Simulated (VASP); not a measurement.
# TaO3 (Pm-3m) in VASP: a series of runs, part 2 of 2

VASP 6.6.1. Earlier steps stand in the parts before.

### 4 Single point, PBEsol, collinear spin, ferromagnetic start (16.89 Å³/atom)

This run uses another cell than the first one, of 16.89 Å³/atom.

INCAR

```
SYSTEM = TaO3
PREC     = Accurate       ! precision mode
ENCUT    = 520            ! plane-wave cutoff, eV
EDIFF    = 1E-6           ! SCF threshold, eV
ISMEAR   = 0              ! smearing method
SIGMA    = 0.15           ! smearing width, eV
LREAL    = .False.        ! projectors in reciprocal space
LASPH    = .True.         ! aspherical terms in the spheres
NELM     = 150            ! most SCF steps
ALGO     = Normal         ! electronic algorithm
ISIF     = 2              ! what is computed and relaxed
LWAVE    = .False.        ! write WAVECAR
LCHARG   = .True.         ! write CHGCAR
ISPIN    = 2              ! spin polarisation
MAGMOM   = 0 0.19 0.19 0.19 ! initial moments
LORBIT   = 11             ! projections on sites
LMAXMIX  = 4              ! l up to which the mixer works
GGA      = PS             ! functional
LELF     = .True.         ! ELF
LVHAR    = .True.       
NBANDS   = 26             ! bands
```

KPOINTS

```
regular mesh
0
Gamma
  12 12 12
  0 0 0
```

POSCAR

```
TaO3
1.0
    4.0729932282      0.0000000000      0.0000000000
    0.0000000000      4.0729932282      0.0000000000
    0.0000000000      0.0000000000      4.0729932282
Ta O
1 3
Direct
    0.5000000000      0.5000000000      0.5000000000
    0.0000000000      0.5000000000      0.5000000000
    0.5000000000      0.5000000000      0.0000000000
    0.5000000000      0.0000000000      0.5000000000
```

Potentials or basis: VASP PAW PBE potentials, release 64 (Ta_pv, O).

Run with:

```
$ cat potpaw_PBE.64/Ta_pv/POTCAR potpaw_PBE.64/O/POTCAR > POTCAR
$ mpirun -np 1 vasp_std > vasp.out
```

OUTCAR:

```text
SYSTEM = TaO3
   PREC = Accurate
   ENCUT = 520
   EDIFF = 1E-6
   ISMEAR = 0
   LREAL = .False.
   LASPH = .True.
   NELM = 150
   ISIF = 2
   ISPIN = 2
   LORBIT = 11
   GGA = PS

 ion  position               nearest neighbor table
   1  0.500  0.500  0.500-   2 2.04   3 2.04   4 2.04   3 2.04   4 2.04   2 2.04
   2  0.000  0.500  0.500-   1 2.04   1 2.04
   3  0.500  0.500  0.000-   1 2.04   1 2.04
   4  0.500  0.000  0.500-   1 2.04   1 2.04

  LATTYP: Found a simple cubic cell.
 ALAT       =     4.0729932282

  Lattice vectors:

 A1 = (   4.0729932282,   0.0000000000,   0.0000000000)
 A2 = (   0.0000000000,   4.0729932282,   0.0000000000)
 A3 = (   0.0000000000,   0.0000000000,   4.0729932282)

Analysis of symmetry for initial positions (statically):
=====================================================================
 Subroutine PRICEL returns:
 Original cell was already a primitive cell.

 Routine SETGRP: Setting up the symmetry group for a
 simple cubic supercell.

 Subroutine GETGRP returns: Found 48 space group operations
 (whereof 48 operations were pure point group operations)
 out of a pool of 48 trial point group operations.

[... 1592 lines left out ...]
  -------------------------------------------------------------------------------------
  Total       -7.0756571     -7.0756571     -7.0756571     -0.0000000     -0.0000000      0.0000000
  in kB     -167.7784962   -167.7784962   -167.7784962     -0.0000000     -0.0000000      0.0000000
  external PRESSURE =    -167.7784962 kB  Pullay stress =       0.0000000 kB

 VOLUME and BASIS-vectors are now :
 -----------------------------------------------------------------------------
  energy-cutoff  :      520.00
  volume of cell :       67.57
      direct lattice vectors                 reciprocal lattice vectors
     4.072993228  0.000000000  0.000000000     0.245519681  0.000000000  0.000000000
     0.000000000  4.072993228  0.000000000     0.000000000  0.245519681  0.000000000
     0.000000000  0.000000000  4.072993228     0.000000000  0.000000000  0.245519681

 POSITION                                       TOTAL-FORCE (eV/Angst)
 -----------------------------------------------------------------------------------
      2.03650      2.03650      2.03650         0.000000      0.000000      0.000000
      0.00000      2.03650      2.03650         0.000000      0.000000      0.000000
      2.03650      2.03650      0.00000         0.000000      0.000000      0.000000
      2.03650      0.00000      2.03650         0.000000      0.000000      0.000000
 -----------------------------------------------------------------------------------
    total drift:                                0.000000      0.000000     -0.000000

  FREE ENERGIE OF THE ION-ELECTRON SYSTEM (eV)
  ---------------------------------------------------
  free  energy   TOTEN  =       -36.7835492606 eV

  energy  without entropy=      -36.7619657360  energy(sigma->0) =      -36.77275750

 total charge

# of ion       s       p       d       tot
------------------------------------------
    1        0.318   6.298   1.947   8.564
    2        1.568   3.369   0.000   4.937
    3        1.568   3.369   0.000   4.937
    4        1.568   3.369   0.000   4.937
--------------------------------------------------
tot          5.023  16.405   1.947  23.375

 magnetization (x)

# of ion       s       p       d       tot
------------------------------------------
    1       -0.005  -0.006  -0.105  -0.117
    2        0.005   0.307   0.000   0.311
    3        0.005   0.307   0.000   0.311
    4        0.005   0.307   0.000   0.311
--------------------------------------------------
tot          0.008   0.914  -0.105   0.817
```

Run time: 1.7 min. Hardware: 1 thread of Intel Xeon 6975P-C (Granite Rapids), shared host; peak memory 0.33 GiB.

Results:

```yaml
Free_energy: -36.7835 eV
Pressure: -16.8 GPa
Band_gap_on_the_k_mesh: zero (filled and empty bands overlap)
Net_moment: 0.99 μB per cell
Site_moments: Ta -0.12; O +0.31 μB
Valence_electrons_inside_the_program's_atomic_spheres: Ta 8.56; O 4.94
```

Levels at points of the mesh, in eV from the Fermi level:
Spin up:
```tsv
k point	band 13	band 14	band 15	band 16	band 17	band 18
(0.00, 0.00, 0.00)	-0.80	-0.80	-0.80	2.62	2.62	2.62
(0.50, 0.00, 0.00)	-1.16	-0.85	-0.85	2.67	4.81	4.81
(0.50, 0.50, 0.00)	-1.50	-1.50	-0.16	4.84	4.84	6.09
(0.50, 0.50, 0.50)	-0.15	-0.15	-0.15	6.11	6.11	6.11
```
Spin down:
```csv
k point,band 12,band 13,band 14,band 15,band 16,band 17
"(0.00, 0.00, 0.00)",-0.28,-0.26,-0.26,-0.26,2.51,2.51
"(0.50, 0.00, 0.00)",-1.30,-0.49,-0.25,-0.25,2.56,4.97
"(0.50, 0.50, 0.00)",-1.48,-0.86,-0.86,0.60,4.99,4.99
"(0.50, 0.50, 0.50)",-3.40,0.61,0.61,0.61,6.25,6.25
```

Caveat: the cell stands under tension; the PAW data sets were made with another functional, which shifts forces and pressure a little; spin-orbit coupling is left out, which moves the levels of the heavy elements.

### 5 Summary

```tsv
potentials or basis	cell	cutoff (eV)	gap on the mesh (eV)	pressure (GPa)	moment (μB)
VASP PAW PBE potentials, release 64 (Ta_sv_GW, O)	a = 3.842 Å, 4 atoms	700	none	14.4	0.00
VASP PAW PBE potentials, release 64 (Ta_pv, O)	a = 3.999 Å, 4 atoms	520	none	-9.3	0.96
VASP PAW PBE potentials, release 64 (Ta_pv, O)	a = 4.073 Å, 4 atoms	520	none	-16.8	0.99
```

Alike in all rows: task single point; level PBEsol; spin collinear, ferromagnetic start; k mesh 12 × 12 × 12; smearing gaussian 0.15 eV.

Caveats: the PAW data sets were made with another functional, which shifts forces and pressure a little; spin-orbit coupling is left out, which moves the levels of the heavy elements; the cell stands under tension (at least some runs); the cell stands under pressure (at least some runs); a moment this small can come from the mesh or the smearing (at least some runs).

Total energies depend on the potentials used, so only differences within one code and one set of settings carry meaning.
